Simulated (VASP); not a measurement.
Write the native input for VASP 6.6.1 that does the following.

* Task: single point
* Functional: PBE
* Potentials or basis: VASP PAW PBE potentials, release 64 (Tb, Ga_d)
* Cutoff: 520 eV
* k mesh: 6 × 6 × 6
* Occupations: fermi-dirac, width 0.05 eV
* Spin: collinear spin, ferromagnetic start
* Starting moments: [6.0, 0.0, 0.0, 0.0] μB
* Further INCAR settings: ALGO = Normal; EDIFF = 1e-07; NBANDS = 41

The structure of TbGa3 lies in POSCAR:

```
TbGa3
1.0
    4.2850000000      0.0000000000      0.0000000000
    0.0000000000      4.2850000000      0.0000000000
    0.0000000000      0.0000000000      4.2850000000
Tb Ga
1 3
Direct
    0.0000000000      0.0000000000      0.0000000000
    0.5000000000      0.5000000000      0.0000000000
    0.5000000000      0.0000000000      0.5000000000
    0.0000000000      0.5000000000      0.5000000000
```

The input as run:

INCAR

```
PREC = Accurate
ENCUT = 520
EDIFF = 1E-7
ISMEAR = -1
SIGMA = 0.05
LREAL = F
LASPH = T
NELM = 150
ALGO = Normal
ISIF = 2
LWAVE = F
LCHARG = F
ISPIN = 2
MAGMOM = 6 0 0 0
LORBIT = 11
LMAXMIX = 6
GGA = PE
NBANDS = 41
```

KPOINTS

```
Automatic mesh
0
Gamma
  6 6 6
```

Potentials or basis: VASP PAW PBE potentials, release 64 (Tb, Ga_d).

Launch:

```console
$ cat potpaw_PBE.64/Tb/POTCAR potpaw_PBE.64/Ga_d/POTCAR > POTCAR
$ mpirun -np 1 vasp_std > vasp.out
```

Results of the run:

| Property | Result |
| --- | --- |
| Pressure | -0.4 GPa |
| Band gap on the k mesh | none (metal or under the smearing width) |
| Net moment | 5.88 μB per cell |
| Site moments | Tb +5.79; Ga -0.02 μB |
| Valence electrons inside the program's atomic spheres | Tb 16.33; Ga 11.58 |

Caveat: the magnetic or orbital state may not be the lowest; spin-orbit coupling is left out, which moves the levels of the heavy elements; without U or exact exchange the f levels are misplaced, which can shift volumes.

Run time: 6.2 min on 1 thread of Intel(R) Xeon(R) Platinum 8375C CPU @ 2.90GHz (Ice Lake) (shared host), peak memory 0.28 GiB.
